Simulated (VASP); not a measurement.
# Bi2Te3 (R-3m) in VASP: notebook

Bi2Te3 is run at these levels: PBE+D3(BJ); tasks: single point.

All numbers are computed with VASP 6.6.1; they aren't measurements. Logs are shortened: lines on timing, memory, paths and dates and some standing lists are left out, and cuts for length are marked.

## 1. The cell of the first run

Symmetry: R-3m, No. 166, trigonal system. Conventional cell: a = 4.226 Å, b = 4.226 Å, c = 29.222 Å, α = 90.00°, β = 90.00°, γ = 120.00°. Within 4.0 Å of Bi (site symmetry 3m) lie 6 Te at 3.01 to 3.14 Å. Within 4.1 Å of Te (site symmetry -3m) lie 6 Bi at 3.14 Å. Te (site symmetry 3m) has 3 Bi at 3.01 Å and 3 Te at 3.33 Å within 4.0 Å.

## 2. Single point, PBE+D3(BJ)

File INCAR:

```
ALGO = Normal
EDIFF = 1E-6
ENCUT = 520
GGA = PE
ISIF = 2
ISMEAR = -1
IVDW = 12
LASPH = T
LCHARG = F
LREAL = F
LWAVE = F
NBANDS = 32
NELM = 60
PREC = Accurate
SIGMA = 0.02
```

File KPOINTS:

```
k-points
0
Gamma
  7 7 7
```

File POSCAR:

```
Bi2Te3
1.0
    2.1131756587      1.2200425371      9.7407727253
   -2.1131756587      1.2200425371      9.7407727253
    0.0000000000     -2.4400850691      9.7407727260
Bi Te
2 3
Direct
    0.4011737788      0.4011737788      0.4011737788
    0.5988262212      0.5988262212      0.5988262212
    0.0000000000      0.0000000000      0.0000000000
    0.7945533062      0.7945533062      0.7945533062
    0.2054466938      0.2054466938      0.2054466938
```

Potentials or basis: VASP PAW PBE potentials, release 64 (Bi_d, Te).

Command:

```bash
$ cat potpaw_PBE.64/Bi_d/POTCAR potpaw_PBE.64/Te/POTCAR > POTCAR
$ mpirun -np 1 vasp_std > vasp.out
```

OUTCAR:

```text
EDIFF = 1E-6
   ENCUT = 520
   GGA = PE
   ISIF = 2
   ISMEAR = -1
   IVDW = 12
   LASPH = T
   LREAL = F
   NELM = 60
   PREC = Accurate
 IVDW          = 12

 ion  position               nearest neighbor table
   1  0.401  0.401  0.401-   4 3.01   4 3.01   4 3.01   3 3.14   3 3.14   3 3.14
   2  0.599  0.599  0.599-   5 3.01   5 3.01   5 3.01   3 3.14   3 3.14   3 3.14
   3  0.000  0.000  0.000-   2 3.14   1 3.14   2 3.14   2 3.14   1 3.14   1 3.14
   4  0.795  0.795  0.795-   1 3.01   1 3.01   1 3.01   5 3.33   5 3.33   5 3.33
   5  0.205  0.205  0.205-   2 3.01   2 3.01   2 3.01   4 3.33   4 3.33   4 3.33

  LATTYP: Found a trigonal (rhomboedric) cell.
 ALAT       =    10.0417462845
 COS(alpha) =     0.9114308032

  Lattice vectors:

 A1 = (   2.1131756587,   1.2200425371,   9.7407727253)
 A2 = (  -2.1131756587,   1.2200425371,   9.7407727253)
 A3 = (   0.0000000000,  -2.4400850691,   9.7407727260)

Analysis of symmetry for initial positions (statically):
=====================================================================
 Subroutine PRICEL returns:
 Original cell was already a primitive cell.

 Routine SETGRP: Setting up the symmetry group for a
 trigonal (rhombohedral) supercell.

 Subroutine GETGRP returns: Found 12 space group operations
 (whereof 12 operations were pure point group operations)
 out of a pool of 12 trial point group operations.

The static configuration has the point symmetry D_3d.

Analysis of symmetry for dynamics (positions and initial velocities):
=====================================================================
 Subroutine PRICEL returns:
 Original cell was already a primitive cell.

 Routine SETGRP: Setting up the symmetry group for a
 trigonal (rhombohedral) supercell.

 Subroutine GETGRP returns: Found 12 space group operations
 (whereof 12 operations were pure point group operations)
 out of a pool of 12 trial point group operations.

The dynamic configuration has the point symmetry D_3d.

 Subroutine INISYM returns: Found 12 space group operations
 (whereof 12 operations are pure point group operations),
 and found     1 'primitive' translations

----------------------------------------------------------------------------------------

                                     Primitive cell

  volume of cell :     150.6799

  direct lattice vectors                    reciprocal lattice vectors
     2.113175659  1.220042537  9.740772725     0.236610713  0.136607259  0.034220420
    -2.113175659  1.220042537  9.740772725    -0.236610713  0.136607259  0.034220420
     0.000000000 -2.440085069  9.740772726     0.000000000 -0.273214518  0.034220420

  length of vectors
    10.041746285 10.041746285 10.041746285     0.275349251  0.275349251  0.275349251

  position of ions in fractional coordinates (direct lattice)
     0.401173779  0.401173779  0.401173779
     0.598826221  0.598826221  0.598826221
     0.000000000  0.000000000  0.000000000
     0.794553306  0.794553306  0.794553306
     0.205446694  0.205446694  0.205446694

  ion indices of the primitive-cell ions
   primitive index   ion index
                 1           1
                 2           2
                 3           3
                 4           4
                 5           5

----------------------------------------------------------------------------------------

 KPOINTS: k-points

Automatic generation of k-mesh.
 Grid dimensions read from file:
 generate k-points for:    7    7    7

 Generating k-lattice:

  Cartesian coordinates                     Fractional coordinates (reciprocal lattice)
     0.033801530  0.019515323  0.004888631     0.142857143  0.000000000  0.000000000
    -0.033801530  0.019515323  0.004888631     0.000000000  0.142857143  0.000000000
     0.000000000 -0.039030645  0.004888631    -0.000000000 -0.000000000  0.142857143

  Length of vectors
     0.039335607  0.039335607  0.039335607

  Shift w.r.t. Gamma in fractional coordinates (k-lattice)
     0.000000000  0.000000000  0.000000000

 Subroutine IBZKPT returns following result:
 ===========================================

 Found     44 irreducible k-points:

 Following reciprocal coordinates:
            Coordinates               Weight
  0.000000  0.000000  0.000000      1.000000
  0.142857 -0.000000  0.000000      6.000000
  0.285714 -0.000000 -0.000000      6.000000
  0.428571 -0.000000  0.000000      6.000000
  0.142857  0.142857 -0.000000      6.000000
  0.285714  0.142857  0.000000     12.000000
[... 16 lines left out ...]
  0.285714  0.285714  0.142857      6.000000
  0.428571  0.285714  0.142857     12.000000
 [... further k-points ...]
   k-points           NKPTS =     44   k-points in BZ     NKDIM =     44   number of bands    NBANDS=     32
   number of dos      NEDOS =    301   number of ions     NIONS =      5
   total plane-waves  NPLWV = 512000
   dimension x,y,z NGX =    80 NGY =   80 NGZ =   80
   dimension x,y,z NGXF=   160 NGYF=  160 NGZF=  160
   ions per type =               2   3
   NGX,Y,Z   is equivalent  to a cutoff of  13.24, 13.24, 13.24 a.u.
   NGXF,Y,Z  is equivalent  to a cutoff of  26.49, 26.49, 26.49 a.u.
 SYSTEM =  unknown system
   PREC   = accura    normal or accurate (medium, high low for compatibility)
   ISTART =      0    job   : 0-new  1-cont  2-samecut
   ICHARG =      2    charge: 1-file 2-atom 10-const
   ISPIN  =      1    spin polarized calculation?
   LNONCOLLINEAR =      F non collinear calculations
   LSORBIT =      F    spin-orbit coupling
   LASPH  =      T    aspherical Exc in radial PAW
   ENCUT  =  520.0 eV  38.22 Ry    6.18 a.u.  18.67 18.67 18.67*2*pi/ulx,y,z
   NELM   =     60;   NELMIN=  2; NELMDL= -5     # of ELM steps
   EDIFF  = 0.1E-05   stopping-criterion for ELM
   LREAL  =      F    real-space projection
[... 7 lines left out ...]
   TEBEG  =    0.0;   TEEND  =   0.0 temperature during run
   PSTRESS=    0.0 pullay stress
   NELECT =      48.0000    total number of electrons
   NUPDOWN=      -1.0000    fix difference up-down
   EMIN   =  10.00;   EMAX   =-10.00  energy-range for DOS
   EFERMI =   0.00;   METHOD = LEGACY
   ISMEAR =    -1;   SIGMA  =   0.02  broadening in eV -4-tet -1-fermi 0-gaus
   EFERMI_NEDOS =   21; number of points for ismear=-14 and -15
   IALGO  =     38    algorithm
   IMIX   =      4    mixing-type and parameters
     AMIX     =   0.40;   BMIX     =  1.00
     AMIX_MAG =   1.60;   BMIX_MAG =  1.00
  volume/ion in A,a.u.               =      30.14       203.37
  Fermi-wavevector in a.u.,A,eV,Ry     =   1.118073  2.112852 17.008470  1.250087
  Thomas-Fermi vector in A             =   2.254701
   LORBIT       =      0    0 simple, 1 ext, 2 COOP (PROOUT), +10 PAW based schemes
   GGA     = PE    functional components
   LHFCALC =     F    Hartree Fock is set to
   AEXX    =    0.0000 exact exchange contribution
   IVDW    =    12    specifies the selected vdW correction
   LEPSILON=     F    determine dielectric tensor
   LRPA    =     F    only Hartree local field effects (RPA)
 non-spin polarized calculation
  energy-cutoff  :      520.00
  volume of cell :      150.68
 maximum number of plane-waves:      4076
 NGX is ok and might be reduce to    80
   NGX = 37   NGY = 37   NGZ = 37

 number of electron      48.0000004 magnetization

 Free energy of the ion-electron system (eV)
  ---------------------------------------------------
  ext. energy  EPLUGINS =         0.00000000
  ---------------------------------------------------
  free energy    TOTEN  =       -17.76233692 eV

  energy without entropy =      -17.76233093  energy(sigma->0) =      -17.76233393

 E-fermi :   8.0684     XC(G=0):  -9.8823

 val. band max:        7.9564590613   @ k =   0.0000   0.0000   0.0000
 cond. band min:       8.1841036649   @ k =   0.0000   0.0000   0.0000
 fundamental gap:      0.2276446035
 Fermi energy:         8.0683724738

 k-point     1 :       0.0000    0.0000    0.0000
  band No.  band energies     occupation
      1     -15.5327      2.00000
      2     -15.5327      2.00000
      3     -15.5302      2.00000
      4     -15.5302      2.00000
      5     -15.5168      2.00000
      6     -15.5145      2.00000
[... 24 lines left out ...]
     31      12.2586      0.00000
     32      12.6431      0.00000

 k-point     2 :       0.1429   -0.0000    0.0000
  band No.  band energies     occupation
      1     -15.5356      2.00000
      2     -15.5326      2.00000
      3     -15.5300      2.00000
      4     -15.5275      2.00000
      5     -15.5150      2.00000
      6     -15.5131      2.00000
[... 24 lines left out ...]
     31      11.6284      0.00000
     32      12.4212      0.00000

 k-point     3 :       0.2857   -0.0000   -0.0000
  band No.  band energies     occupation
      1     -15.5432      2.00000
      2     -15.5391      2.00000
      3     -15.5263      2.00000
      4     -15.5232      2.00000
      5     -15.5173      2.00000
      6     -15.5141      2.00000
[... 24 lines left out ...]
     31      12.2554      0.00000
     32      12.9719      0.00000

 k-point     4 :       0.4286   -0.0000    0.0000
  band No.  band energies     occupation
      1     -15.5498      2.00000
      2     -15.5447      2.00000
      3     -15.5256      2.00000
      4     -15.5213      2.00000
      5     -15.5199      2.00000
      6     -15.5165      2.00000
[... 24 lines left out ...]
     31      11.7825      0.00000
     32      12.4716      0.00000

 k-point     5 :       0.1429    0.1429   -0.0000
  band No.  band energies     occupation
      1     -15.5357      2.00000
      2     -15.5326      2.00000
      3     -15.5300      2.00000
      4     -15.5275      2.00000
      5     -15.5150      2.00000
      6     -15.5130      2.00000
[... 584 lines left out ...]
     31      11.5842      0.00000
     32      12.5081      0.00000

 k-point    22 :      -0.1429    0.1429    0.1429
  band No.  band energies     occupation
      1     -15.5432      2.00000
      2     -15.5391      2.00000
      3     -15.5263      2.00000
      4     -15.5231      2.00000
      5     -15.5173      2.00000
      6     -15.5141      2.00000
[... 24 lines left out ...]
     31      11.7984      0.00000
     32      13.4133      0.00000

 k-point    23 :       0.2857    0.2857    0.1429
  band No.  band energies     occupation
      1     -15.5356      2.00000
      2     -15.5327      2.00000
      3     -15.5299      2.00000
      4     -15.5275      2.00000
      5     -15.5150      2.00000
      6     -15.5130      2.00000
[... 24 lines left out ...]
     31      12.0630      0.00000
     32      12.3488      0.00000

 k-point    24 :       0.4286    0.2857    0.1429
  band No.  band energies     occupation
      1     -15.5392      2.00000
      2     -15.5366      2.00000
      3     -15.5268      2.00000
      4     -15.5266      2.00000
      5     -15.5141      2.00000
      6     -15.5135      2.00000
[... 24 lines left out ...]
     31      11.8753      0.00000
     32      11.9058      0.00000

 [... further k-points ...]

------------------------ aborting loop because EDIFF is reached ----------------------------------------

 Edisp (eV)   -2.52573

 E8    (eV) :    -1.1985

  FORCE on cell =-STRESS in cart. coord.  units (eV):
  Direction    XX          YY          ZZ          XY          YZ          ZX
  --------------------------------------------------------------------------------------
  -------------------------------------------------------------------------------------
  Total       5.60250     5.60250     5.60242     0.00000    -0.00000     0.00000
  in kB      59.57136    59.57136    59.57043     0.00000    -0.00000     0.00000
  external pressure =       59.57 kB  Pullay stress =        0.00 kB

 VOLUME and BASIS-vectors are now :
 -----------------------------------------------------------------------------
  energy-cutoff  :      520.00
  volume of cell :      150.68
      direct lattice vectors                 reciprocal lattice vectors
     2.113175659  1.220042537  9.740772725     0.236610713  0.136607259  0.034220420
    -2.113175659  1.220042537  9.740772725    -0.236610713  0.136607259  0.034220420
     0.000000000 -2.440085069  9.740772726     0.000000000 -0.273214518  0.034220420

 POSITION                                       TOTAL-FORCE (eV/Angst)
 -----------------------------------------------------------------------------------
      0.00000      0.00000     11.72323        -0.000000     -0.000000     -0.010583
      0.00000      0.00000     17.49909        -0.000000      0.000000      0.010583
      0.00000      0.00000      0.00000         0.000000      0.000000      0.000000
      0.00000      0.00000     23.21869        -0.000000      0.000000      0.019567
      0.00000      0.00000      6.00363        -0.000000     -0.000000     -0.019567
 -----------------------------------------------------------------------------------
    total drift:                               -0.000000      0.000000     -0.000000

  FREE ENERGIE OF THE ION-ELECTRON SYSTEM (eV)
  ---------------------------------------------------
  free  energy   TOTEN  =       -20.2880707297 eV

  energy  without entropy=      -20.2880647406  energy(sigma->0) =      -20.28806774
```

It took 26 min on 1 thread of Intel Xeon Platinum 8488C (Sapphire Rapids), shared host; peak memory 0.96 GiB.

Results:

| Property | Result |
| --- | --- |
| Free energy | -20.2881 eV |
| Pressure | 6.0 GPa |
| Largest force | 0.020 eV/Å |
| Band gap on the k mesh | 0.23 eV, direct |
| Dispersion energy per atom | -0.505 eV |

Forces on the atoms (eV/Å):
```
Bi   0.000  0.000 -0.011
Bi   0.000  0.000  0.011
Te   0.000  0.000  0.000
Te   0.000  0.000  0.020
Te   0.000  0.000 -0.020
```

Caveat: spin-orbit coupling is left out, which moves the levels of the heavy elements. A k mesh can miss the band edges.

## 3. Single point, PBE+D3(BJ)

This run uses another cell than the first one, of 31.06 Å³/atom, 1.031 times its volume.

File INCAR:

```
SYSTEM = Bi2Te3
PREC     = Accurate       ! precision mode
ENCUT    = 520            ! plane-wave cutoff, eV
EDIFF    = 1E-6           ! SCF threshold, eV
ISMEAR   = -1             ! smearing method
SIGMA    = 0.02           ! smearing width, eV
LREAL    = .False.        ! projectors in reciprocal space
LASPH    = .True.         ! aspherical terms in the spheres
NELM     = 60             ! most SCF steps
ALGO     = Normal         ! electronic algorithm
ISIF     = 2              ! what is computed and relaxed
LWAVE    = .False.        ! write WAVECAR
LCHARG   = .False.        ! write CHGCAR
GGA      = PE             ! functional
IVDW     = 12             ! dispersion correction
NBANDS   = 32             ! bands
```

File KPOINTS:

```
Automatic mesh
0
Gamma
  7 7 7
  0 0 0
```

File POSCAR:

```
Bi2Te3
1.0
    2.1375804396      1.2341326440      9.8109190143
   -2.1375804396      1.2341326440      9.8109190143
    0.0000000000     -2.4682652827      9.8109190150
Bi Te
2 3
Direct
    0.4010416063      0.4010416063      0.4010416063
    0.5989583937      0.5989583937      0.5989583937
    0.0000000000      0.0000000000      0.0000000000
    0.7937663271      0.7937663271      0.7937663271
    0.2062336729      0.2062336729      0.2062336729
```

Potentials or basis: VASP PAW PBE potentials, release 64 (Bi_d, Te).

Command:

```bash
$ cat potpaw_PBE.64/Bi_d/POTCAR potpaw_PBE.64/Te/POTCAR > POTCAR
$ mpirun -np 1 vasp_std > vasp.out
```

Run time: 26 min. Hardware: 1 thread of Intel Xeon Platinum 8488C (Sapphire Rapids), shared host; peak memory 0.96 GiB.

The run converged. Its results:

| Quantity | Value |
| --- | --- |
| Free energy | -20.4305 eV |
| Pressure | 4.0 GPa |
| Largest force | 0.016 eV/Å |
| Band gap on the k mesh | 0.22 eV, direct |
| Dispersion energy per atom | -0.490 eV |

Forces in eV/Å, atoms in the order of the input:
```
Bi   0.000  0.000 -0.009
Bi   0.000  0.000  0.009
Te   0.000  0.000  0.000
Te   0.000  0.000  0.016
Te   0.000  0.000 -0.016
```

Levels at points of the mesh, in eV from the valence-band top:
```tsv
k point	band 20	band 21	band 22	band 23	band 24	band 25	band 26	band 27	band 28	band 29
(0.00, 0.00, 0.00)	-2.01	-2.01	-1.06	-1.06	0.00	0.22	0.36	0.36	2.01	2.11
```

Caveat: spin-orbit coupling is left out, which moves the levels of the heavy elements.
